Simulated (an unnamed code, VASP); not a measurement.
**H3CCl: VASP beside the unnamed code**

Aim: how closely do two programs agree when they are given the same cell, functional and k mesh? The cell is taken from a series of runs on this material, whose earlier steps may have relaxed, scaled, displaced or heated it; both programs get it as it stands.

Method: plane waves, with VASP 6.6.1 beside it; PBEsol, LDA and r2SCAN, in the unnamed code.

## (1) Set-up

The structure is orthorhombic, space group Cmc2_1 (No. 36). Conventional cell: a = 6.501 Å, b = 5.121 Å, c = 7.652 Å, α = 90.00°, β = 90.00°, γ = 90.00°. Nearest to Cl lie 1 C at 1.79 Å. Nearest to C lie 3 H at 1.10 Å and 1 Cl at 1.79 Å. Nearest to H lie 1 C at 1.10 Å. H has 1 C at 1.10 Å nearest. Farther neighbours and most contacts between anions are not listed.

## (2) the unnamed code: single point, PBEsol

The unnamed code runs on its default PAW (the set named soft_2) files.

With cell and atoms fixed, the geometry can't cause a difference; cores, projectors, grids and the points listed under the comparison can.

input.yaml reads:

```yaml
crystal:
  lattice:
    - [3.250369, -2.560506, 0.0]
    - [3.250369, 2.560506, 0.0]
    - [0.0, 0.0, 7.651655]
  atoms:
    - { symbol: Cl, position: [0.864263, 0.135737, 0.253132] }
    - { symbol: Cl, position: [0.135737, 0.864263, 0.753132] }
    - { symbol: C, position: [0.62514, 0.37486, 0.424152] }
    - { symbol: C, position: [0.37486, 0.62514, 0.924152] }
    - { symbol: H, position: [0.515832, 0.20738, 0.503435] }
    - { symbol: H, position: [0.79262, 0.484168, 0.503435] }
    - { symbol: H, position: [0.484168, 0.79262, 0.003435] }
    - { symbol: H, position: [0.20738, 0.515832, 0.003435] }
    - { symbol: H, position: [0.430208, 0.569792, 0.363546] }
    - { symbol: H, position: [0.569792, 0.430208, 0.863546] }
kpoints:
  mp_grid: { grid: [6, 6, 4] }
  band_path:
    path:
      - [[0.0, 0.0, 0.0], [0.5, 0.5, 0.0], [0.594859, 0.405141, 0.0]]
      - [[0.405141, -0.405141, 0.0], [0.0, 0.0, 0.0], [0.0, 0.0, -0.5], [0.405141, -0.405141, -0.5]]
      - [[0.594859, 0.405141, -0.5], [0.5, 0.5, -0.5], [0.5, 0.5, 0.0]]
      - [[0.0, 0.0, 0.0], [0.5, 0.0, 0.0], [0.5, 0.0, -0.5]]
    npoints: 10
scf:
  occupations: { method: fermi_dirac, width: 0.02 }
  n_extra_bands: 24
hamiltonian:
  xc: pbesol
  pseudopotentials: { kind: paw }
output:
  forces: true
  stress: true
  dos:
    projected: true
    de: 0.05
    e_range: [-36, 12]
    nscf_kmesh: { grid: [10, 10, 6] }
  fatbands: true
```

The run is started by

```bash
dft run input.yaml --threads 2 --pin off --max-ram 4096MiB --backend cpu --events-out ev --progress --plain --runs-dir out
```

Numbers of over 12 decimals in the logs are rounded to 6 here.

What it wrote:

```text
scf.n_extra_bands = 24 over 14 filled bands (N_el = 28.0): the run solves 38 bands
Engine: dft, aarch64-unknown-linux-gnu
Pseudopotentials: kind: paw
Pseudopotential: Cl, paw, valence charge 7, recommended cutoff 420 eV (normal), Cl.paw
Pseudopotential: C, paw, valence charge 4, recommended cutoff 420 eV (normal), C.paw
Pseudopotential: H, paw, valence charge 1, recommended cutoff 420 eV (normal), H.paw
Functional definition: PBEsol
  exchange = pbesol_x
  correlation = pbesol_c
Crystal: 10 atoms, lattice volume = 127.363 Å³
Basis set: ecut = 420 eV, 2479 PW (Γ), exchange–correlation on 60×60×108 points (8 copies of the dense FFT grid, shifted against one another)
Bands: 38, of which v1, the nominal top of the filled ones, is band 14 counted from 1 (13 counted from 0)
Symmetry: 4 space group operations
Space group: Cmc21 (ITA 36), of the structure as read, at distance tolerance 5.0e-5 Å
k-points: 39 of 144 (time reversal used)
Non-local potential: Cl, projectors of the file, l = 0: 2, l = 1: 2, l = 2: 2
Non-local potential: C, projectors of the file, l = 0: 2, l = 1: 2, l = 2: 1
Non-local potential: H, projectors of the file, l = 0: 2, l = 1: 1
PAW form: soft (Blöchl's): semilocal exchange-correlation on the pseudo side does not see the compensation charge
PAW frozen core: Cl, regenerated for the run's functional, and the local potential with it (the file was generated under x = pbe(κ = 0.804, μ = 0.219515), c = pbe(β = 0.066725))
PAW frozen core: C, regenerated for the run's functional, and the local potential with it (the file was generated under x = pbe(κ = 0.804, μ = 0.219515), c = pbe(β = 0.066725))
PAW one-centre angular grid: Cl, 110 points (default); XC on 64 Gauss nodes
PAW one-centre angular grid: C, 110 points (default); XC on 64 Gauss nodes
PAW one-centre angular grid: H, 110 points (default); XC on 64 Gauss nodes
Initial density: superposition of atomic densities (neutral atoms: chi_scale 0, normalization atom), corrected by the library's trained network
Initial wavefunctions: pseudopotential atomic-orbital guess
Functional: x = pbesol(κ = 0.804, μ = 0.123457), c = pbesol(β = 0.046)
SCF iter   1: F=—  HF=-2711.272877 eV  |F-HF|=—  |Δ(HF+E_count)|=         —  Δρ=3.91e-3  dr2=1.78e-2  ethr=1.77e-3  ⟨swp⟩=6.3  Hψ=7697  notcnv=0  defer=159
preconditioner: auto → Resta (q_TF=auto, 2.120 Å⁻¹)  ε∞=2.0  [insulator: Δε(μ)=5.395 eV  Ē_g=17.638 eV  σ=0.020 eV  W_gap=1.00  n_scr=22 (ndim 8)  ℏωp=17.4 eV  f_vac=0.023  D(μ)=0.00/eV (n_scr^D=0)  ε∞_Penn≈2.0]
SCF iter   2: F=—  HF=-2711.272421 eV  |F-HF|=—  |Δ(HF+E_count)|=   4.56e-4  Δρ=1.85e-3  dr2=3.11e-3  ethr=6.35e-5  ⟨swp⟩=2.3  Hψ=2277  notcnv=0  defer=690
SCF iter   3: F=—  HF=-2711.273436 eV  |F-HF|=—  |Δ(HF+E_count)|=   1.02e-3  Δρ=3.56e-4  dr2=1.64e-4  ethr=1.11e-5  ⟨swp⟩=3.0  Hψ=1551  notcnv=0  defer=690
SCF iter   4: F=—  HF=-2711.273557 eV  |F-HF|=—  |Δ(HF+E_count)|=   1.21e-4  Δρ=8.33e-5  dr2=8.20e-6  ethr=5.86e-7  ⟨swp⟩=2.1  Hψ=1190  notcnv=0  defer=690
SCF iter   5: F=—  HF=-2711.273567 eV  |F-HF|=—  |Δ(HF+E_count)|=   1.06e-5  Δρ=3.19e-5  dr2=1.30e-6  ethr=2.93e-8  ⟨swp⟩=2.0  Hψ=1264  notcnv=0  defer=690
SCF iter   6: F=—  HF=-2711.273569 eV  |F-HF|=—  |Δ(HF+E_count)|=   1.88e-6  Δρ=1.00e-5  dr2=1.22e-7  ethr=4.64e-9  ⟨swp⟩=2.0  Hψ=1270  notcnv=0  defer=690
SCF iter   7: F=-2711.273569 eV  HF=-2711.273569 eV  |F-HF|=6.85e-9  |Δ(HF+E_count)|=   7.44e-8  Δρ=1.82e-6  dr2=2.71e-9  ethr=3.57e-10  ⟨swp⟩=9.9  Hψ=8283  notcnv=0
SCF 1 converged in 7 iterations: F = -2711.273569 eV  dr2 = 2.71e-9
  greatest PAW one-centre occupation: 0.903 electrons in one spin orbital (limit 2), on the Cl atom at site 1 (counted from 0), in its partial waves of l = 0
NSCF: frozen V_eff on 94 k-points
NSCF: frozen V_eff on 124 k-points
SCF converged after 7 iterations
Free energy (F): -2711.273569 eV
Harris-Foulkes:  -2711.273569 eV  (|F-HF|=6.85e-9)
Internal energy: -2711.273569 eV  (E = F + TS)
E sigma→0 (E₀):  -2711.273569 eV
Fermi energy:    1.479896 eV
--- Per-component energies (eV) ---
  E_band       = -179.461146
  E_kinetic    = 581.587291
  E_local      = -1157.350847  (includes V_loc(G=0)·N_el)
  E_nonlocal   = 122.311281
  E_hartree    = 356.315897
  E_xc         = -357.564743
  E_vxc        = -426.385035  (∫ρ·V_xc dr)
  E_paw        = -1477.494739  (= ΣΔE_a)
  E_vpaw       = -12.247971  (= ΣTr[D̂ρ^β])
  E_aug_tail   = -0.007913  (compensation charges beyond the density's cutoff)
  E_ewald      = -779.268860
  E_core_change = 0.199065  (= ΣΔE_core)
  E_smearing   = -0.000000  (= −TS)
  E_closure    = -0.000000  (closes the sum)
  Σ components = -2711.273569   (vs F -2711.273569, Δ=0.00e0)
--- Forces (eV/Å), atoms counted from 1 ---
  atom   1  Cl     0.00000000     0.06815644     0.07087551
  atom   2  Cl     0.00000000    -0.06815644     0.07087551
  atom   3  C     -0.00000000     0.02903320    -0.17646909
  atom   4  C      0.00000000    -0.02903320    -0.17646909
  atom   5  H     -0.09500917     0.00714022     0.01886295
  atom   6  H      0.09500917     0.00714022     0.01886295
  atom   7  H      0.09500917    -0.00714022     0.01886295
  atom   8  H     -0.09500917    -0.00714022     0.01886295
  atom   9  H      0.00000000    -0.10350669     0.06786253
  atom  10  H      0.00000000     0.10350669     0.06786253
  max |Σ_I F_I| component: 1.03e-5 eV/Å
--- Stress (GPa, compression-positive) ---
        0.273869       0.000000       0.000000
        0.000000      -0.608927       0.000000
        0.000000       0.000000      -0.424567
  P = ⅓ Tr σ = -0.2532 GPa (-2.532 kbar)
--- Band table (eV; the first three rows and the last of 39) ---
  k-point 0: bands = [... 10 lower, -1.8771, -1.6213, -1.5984, -1.2923, 4.8027, 5.0298, 5.5724, 6.5967, ... 20 higher]
  k-point 1: bands = [... 10 lower, -1.8371, -1.6422, -1.5743, -1.3419, 4.5909, 4.6654, 6.0290, 6.7302, ... 20 higher]
  k-point 2: bands = [... 10 lower, -1.7416, -1.7416, -1.4594, -1.4594, 4.4356, 4.4356, 6.5479, 6.5479, ... 20 higher]
  k-point 38: bands = [... 10 lower, -1.8998, -1.8998, -1.6925, -1.6925, 4.7044, 4.7044, 7.6364, 7.6364, ... 20 higher]
```

Run time: 42 s. Hardware: 2 threads of Arm Neoverse V2, shared host; peak memory 0.53 GiB.

Reading the cycles: dr2 is the Hartree energy of the density residual (eV), the measure of convergence; HF is the Harris–Foulkes estimate of the energy, which meets the free energy F at convergence.

## (3) VASP: single point, PBEsol

The same cell, functional, mesh and smearing now go to VASP, with its own data sets.

Lines of VASP's logs that name or quote its potential files are left out.

INCAR reads:

```
SYSTEM = H3CCl
PREC = Accurate
ENCUT = 600
EDIFF = 1E-06
NELM = 120
ISMEAR = -1
SIGMA = 0.02
LREAL = .FALSE.
ALGO = Normal
GGA = PS
NBANDS = 24
LORBIT = 11
LWAVE = .FALSE.
LCHARG = .FALSE.
ISIF = 2
LASPH = .TRUE.
GGA_COMPAT = .FALSE.
EFERMI = MIDGAP
KPAR = 2
```

POSCAR reads:

```
H3CCl
1.0
    3.2503690000     -2.5605060000      0.0000000000
    3.2503690000      2.5605060000      0.0000000000
    0.0000000000      0.0000000000      7.6516550000
Cl C H
2 2 6
Direct
    0.8642630000      0.1357370000      0.2531320000
    0.1357370000      0.8642630000      0.7531320000
    0.6251400000      0.3748600000      0.4241520000
    0.3748600000      0.6251400000      0.9241520000
    0.5158320000      0.2073800000      0.5034350000
    0.7926200000      0.4841680000      0.5034350000
    0.4841680000      0.7926200000      0.0034350000
    0.2073800000      0.5158320000      0.0034350000
    0.4302080000      0.5697920000      0.3635460000
    0.5697920000      0.4302080000      0.8635460000
```

KPOINTS reads:

```
Automatic mesh
0
Gamma
6 6 4
0 0 0
```

PAW data sets: Cl, C and H (PBE family, release 64).

The run is started by

```bash
mpirun -np 2 vasp_std
```

What it wrote:

```text
[banner, memory and clock lines left out]
running    2 mpi-ranks, on    1 nodes
 distrk:  each k-point on    1 cores,    2 groups
 distr:  one band on    1 cores,    1 groups

 POSCAR found type information on POSCAR ClC H
 POSCAR found :  3 types and      10 ions
|                                                                             |
|               ----> ADVICE to this user running VASP <----                  |
|                                                                             |
|     You enforced a specific xc type in the INCAR file but a different       |
|     [... a line on the potential file left out ...]
|     I HOPE YOU KNOW WHAT YOU ARE DOING!                                     |
|                                                                             |

 LDA part: xc-table for (Slater+PW92), standard interpolation
 POSCAR, INCAR and KPOINTS ok, starting setup
 FFT: planning ... GRIDC
 FFT: planning ... GRID_SOFT
 FFT: planning ... GRID
 WAVECAR not read
 entering main loop
       N       E                     dE             d eps       ncg     rms          rms(c)
DAV:   1     0.136221908627E+03    0.13622E+03   -0.13001E+04  1872   0.110E+03
DAV:   2    -0.354002570976E+02   -0.17162E+03   -0.16524E+03  2536   0.204E+02
DAV:   3    -0.491143553900E+02   -0.13714E+02   -0.13653E+02  2528   0.609E+01
DAV:   4    -0.493220049894E+02   -0.20765E+00   -0.20759E+00  2264   0.902E+00
DAV:   5    -0.493257467427E+02   -0.37418E-02   -0.37417E-02  2736   0.116E+00    0.164E+01
DAV:   6    -0.459084125011E+02    0.34173E+01   -0.69469E+00  2080   0.139E+01    0.699E+00
DAV:   7    -0.455584771253E+02    0.34994E+00   -0.16864E+00  2328   0.721E+00    0.370E+00
DAV:   8    -0.454852631496E+02    0.73214E-01   -0.13694E-01  2472   0.206E+00    0.157E+00
DAV:   9    -0.454871359992E+02   -0.18728E-02   -0.18109E-02  2416   0.876E-01    0.279E-01
DAV:  10    -0.454879503065E+02   -0.81431E-03   -0.23617E-03  2352   0.312E-01    0.174E-01
DAV:  11    -0.454883557789E+02   -0.40547E-03   -0.59424E-04  2512   0.138E-01    0.723E-02
DAV:  12    -0.454885246832E+02   -0.16890E-03   -0.16424E-04  2128   0.721E-02    0.191E-02
DAV:  13    -0.454885377716E+02   -0.13088E-04   -0.10103E-05  2728   0.211E-02    0.147E-02
DAV:  14    -0.454885404394E+02   -0.26678E-05   -0.55272E-06  2088   0.136E-02    0.536E-03
DAV:  15    -0.454885403907E+02    0.48677E-07   -0.16679E-07  1648   0.234E-03
   1 F= -.45488540E+02 E0= -.45488540E+02  d E =0.000000E+00
```

From OUTCAR (step 3):

```text
ion  position               nearest neighbor table
   1  0.864  0.136  0.253-   3 1.79
   2  0.136  0.864  0.753-   4 1.79
   3  0.625  0.375  0.424-   5 1.10   6 1.10   9 1.10   1 1.79
   4  0.375  0.625  0.924-   7 1.10   8 1.10  10 1.10   2 1.79
   5  0.516  0.207  0.503-   3 1.10
   6  0.793  0.484  0.503-   3 1.10
   7  0.484  0.793  0.003-   4 1.10
   8  0.207  0.516  0.003-   4 1.10
   9  0.430  0.570  0.364-   3 1.10
  10  0.570  0.430  0.864-   4 1.10

  LATTYP: Found a base centered orthorhombic cell.
 ALAT       =     5.1210120000
 B/A-ratio  =     1.2694244809
 C/A-ratio  =     1.4941685354

 Subroutine GETGRP returns: Found  4 space group operations
 (whereof  2 operations were pure point group operations)

The static configuration has the point symmetry C_1h.
 The point group associated with its full space group is C_2v.

 Found     39 irreducible k-points:

   k-points           NKPTS =     39   k-points in BZ     NKDIM =     39   number of bands    NBANDS=     24

   dimension x,y,z NGX =    36 NGY =   36 NGZ =   64
   dimension x,y,z NGXF=    72 NGYF=   72 NGZF=  128

   ENCUT  =  600.0 eV  44.10 Ry    6.64 a.u.   8.26  8.26 15.28*2*pi/ulx,y,z

   NELECT =      28.0000    total number of electrons

 k-points in reciprocal lattice and weights: Automatic mesh
   0.00000000  0.00000000  0.00000000       0.007
   0.16666667  0.00000000  0.00000000       0.028
   0.33333333  0.00000000  0.00000000       0.028
   0.50000000  0.00000000  0.00000000       0.014
   0.16666667  0.16666667  0.00000000       0.014
   0.33333333  0.16666667  0.00000000       0.028
   0.50000000  0.16666667  0.00000000       0.028
  -0.33333333  0.16666667  0.00000000       0.028
  -0.16666667  0.16666667  0.00000000       0.014
[...]
-0.33333333  0.33333333  0.50000000       0.014
   0.50000000  0.50000000  0.50000000       0.007

 average (electrostatic) potential at core
       1 -96.1108       2 -96.1108       3 -55.0142       4 -55.0142       5 -37.0152
       6 -37.0152       7 -37.0152       8 -37.0152       9 -36.9435      10 -36.9435

 E-fermi :   0.5743

 k-point     1 :       0.0000    0.0000    0.0000
  band No.  band energies     occupation
    ...
     10      -5.3677      2.00000
     11      -2.7878      2.00000
     12      -2.5329      2.00000
     13      -2.5092      2.00000
     14      -2.2033      2.00000
     15       3.9377      0.00000
     16       4.1281      0.00000
     17       4.7206      0.00000
     18       5.7047      0.00000
     19       7.2634      0.00000
    ...

 k-point     2 :       0.1667    0.0000    0.0000
  band No.  band energies     occupation
    ...
     10      -5.3742      2.00000
     11      -2.6700      2.00000
     12      -2.5521      2.00000
     13      -2.4292      2.00000
     14      -2.2527      2.00000
     15       3.5685      0.00000
     16       4.6500      0.00000
     17       4.8529      0.00000
     18       5.7798      0.00000
     19       6.8157      0.00000
    ...

 k-point     3 :       0.3333    0.0000    0.0000
  band No.  band energies     occupation
    ...
     10      -5.3749      2.00000
     11      -2.5885      2.00000
     12      -2.4615      2.00000
     13      -2.3930      2.00000
     14      -2.2800      2.00000
     15       3.6282      0.00000
     16       4.4454      0.00000
     17       5.4765      0.00000
     18       5.7397      0.00000
     19       6.7667      0.00000
    ...

  Total        0.2258339     -0.6133889     -0.4858314      0.0000000      0.0000000      0.0000000
  in kB        2.8408992     -7.7161850     -6.1115630      0.0000000      0.0000000      0.0000000
  external PRESSURE =      -3.6622829 kB  Pullay stress =       0.0000000 kB

  energy-cutoff  :      600.00
  volume of cell :      127.36
      direct lattice vectors                 reciprocal lattice vectors
     3.250369000 -2.560506000  0.000000000     0.153828688 -0.195273903  0.000000000
     3.250369000  2.560506000  0.000000000     0.153828688  0.195273903  0.000000000
     0.000000000  0.000000000  7.651655000     0.000000000  0.000000000  0.130690681

 POSITION                                       TOTAL-FORCE (eV/Angst)
 -----------------------------------------------------------------------------------
      3.25037     -1.86540      1.93688         0.000000      0.115778      0.121866
      3.25037      1.86540      5.76271         0.000000     -0.115778      0.121866
      3.25037     -0.64084      3.24546         0.000000     -0.038823     -0.249464
      3.25037      0.64084      7.07129         0.000000      0.038823     -0.249464
      2.35071     -0.78979      3.85211        -0.117100      0.004616      0.034947
      4.15003     -0.78979      3.85211         0.117100      0.004616      0.034947
      4.15003      0.78979      0.02628         0.117100     -0.004616      0.034947
      2.35071      0.78979      0.02628        -0.117100     -0.004616      0.034947
      3.25037      0.35741      2.78173         0.000000     -0.078477      0.057704
      3.25037     -0.35741      6.60756         0.000000      0.078477      0.057704
 -----------------------------------------------------------------------------------
    total drift:                               -0.000000     -0.000000     -0.000103

  FREE ENERGIE OF THE ION-ELECTRON SYSTEM (eV)
  ---------------------------------------------------
  free  energy   TOTEN  =       -45.4885403907 eV

  energy  without entropy=      -45.4885403907  energy(sigma->0) =      -45.48854039

 total charge
# of ion       s       p       d       tot
------------------------------------------
    1        1.588   3.496   0.000   5.084
    2        1.588   3.496   0.000   5.084
    3        0.837   1.707   0.000   2.544
    4        0.837   1.707   0.000   2.544
    5        0.631   0.047   0.000   0.678
    6        0.631   0.047   0.000   0.678
    7        0.631   0.047   0.000   0.678
    8        0.631   0.047   0.000   0.678
    9        0.626   0.046   0.000   0.672
   10        0.626   0.046   0.000   0.672
--------------------------------------------------
tot          8.627  10.685   0.000  19.312

[... 3 further parts left out ...]
```

The PAW data sets were made with PBE, which is usual practice but a small mismatch for other functionals.

## (4) Side by side

Known differences besides the potentials themselves: the cutoff is 420 eV in the unnamed code and 600 eV in VASP; the unnamed code makes its cores anew for this functional, VASP keeps those of its PBE data sets. Total energies have different zeros and are not compared.

The two programs side by side:

```tsv
quantity	unnamed code	VASP	difference
pressure (GPa)	-0.25	-0.37	+0.11
gap on the k mesh (eV)	5.425	5.455	-0.030
```

Forces (eV/Å; atoms numbered as in POSCAR):

```tsv
atom	unnamed code x, y, z	VASP x, y, z
Cl1	0.000, 0.068, 0.071	0.000, 0.116, 0.122
Cl2	0.000, -0.068, 0.071	0.000, -0.116, 0.122
C3	0.000, 0.029, -0.176	0.000, -0.039, -0.249
C4	0.000, -0.029, -0.176	0.000, 0.039, -0.249
H5	-0.095, 0.007, 0.019	-0.117, 0.005, 0.035
H6	0.095, 0.007, 0.019	0.117, 0.005, 0.035
H7	0.095, -0.007, 0.019	0.117, -0.005, 0.035
H8	-0.095, -0.007, 0.019	-0.117, -0.005, 0.035
H9	0.000, -0.104, 0.068	0.000, -0.078, 0.058
H10	0.000, 0.104, 0.068	0.000, 0.078, 0.058
```

The forces differ by 34 meV/Å r.m.s., which is 36.0 % of the r.m.s. force of 0.094 eV/Å (both taken over all components). A gap on the mesh is an upper bound, since the band edges may lie between its points.

## (5) the unnamed code: single point, LDA

With cell and atoms fixed, the geometry can't cause a difference; cores, projectors, grids and the points listed under the comparison can.

The cell is taken from a series of runs on this material, whose earlier steps may have relaxed, scaled, displaced or heated it; both programs get it as it stands.

Changes to input.yaml since step 2:

```diff
@@ -29,3 +29,3 @@
 hamiltonian:
-  xc: pbesol
+  xc: lda
   pseudopotentials: { kind: paw }
```

The run is started by

```bash
dft run input.yaml --threads 2 --pin off --max-ram 4096MiB --backend cpu --events-out ev --progress --plain --runs-dir out
```

What it wrote:

```text
[...]
Crystal: 10 atoms, lattice volume = 127.363 Å³
Basis set: ecut = 420 eV, 2479 PW (Γ)
Bands: 38, of which v1, the nominal top of the filled ones, is band 14 counted from 1 (13 counted from 0)
Symmetry: 4 space group operations
[...]
k-points: 39 of 144 (time reversal used)
[...]
k-point 0: bands = [... 10 lower, -2.0648, -1.7962, -1.7699, -1.4566, 4.4814, 4.6012, 5.2908, 6.1458, ... 20 higher]
  k-point 1: bands = [... 10 lower, -2.0227, -1.8168, -1.7477, -1.5078, 4.2432, 4.2776, 5.7035, 6.3293, ... 20 higher]
  k-point 2: bands = [... 10 lower, -1.9222, -1.9222, -1.6292, -1.6292, 4.0643, 4.0643, 6.1974, 6.1974, ... 20 higher]
  k-point 38: bands = [... 10 lower, -2.0862, -2.0862, -1.8676, -1.8676, 4.3722, 4.3722, 7.2491, 7.2491, ... 20 higher]
[key lines of the parts left out:]
SCF converged after 6 iterations
Free energy (F): -2669.686274 eV
Fermi energy:    1.214029 eV
P = ⅓ Tr σ = -1.5707 GPa (-15.707 kbar)
```

It took 42 s on 2 threads of Arm Neoverse V2, shared host; peak memory 0.52 GiB.

(Continued in part 2 of 2.)

[Lines on the potential files, build, host, timing and source positions are cut from VASP's logs without a mark.]

[Logs are printed without paths, hosts, clocks, repeated set-up lines and the standing remarks that a program may print on its own settings, such as how far it seeks lower states.]

[Hosts, paths, dates, database ids (printed as entryN), source tags and the programs' standing remarks are cut or masked in the printed files.]

[VASP runs that did not converge can be left out without a line of their own.]
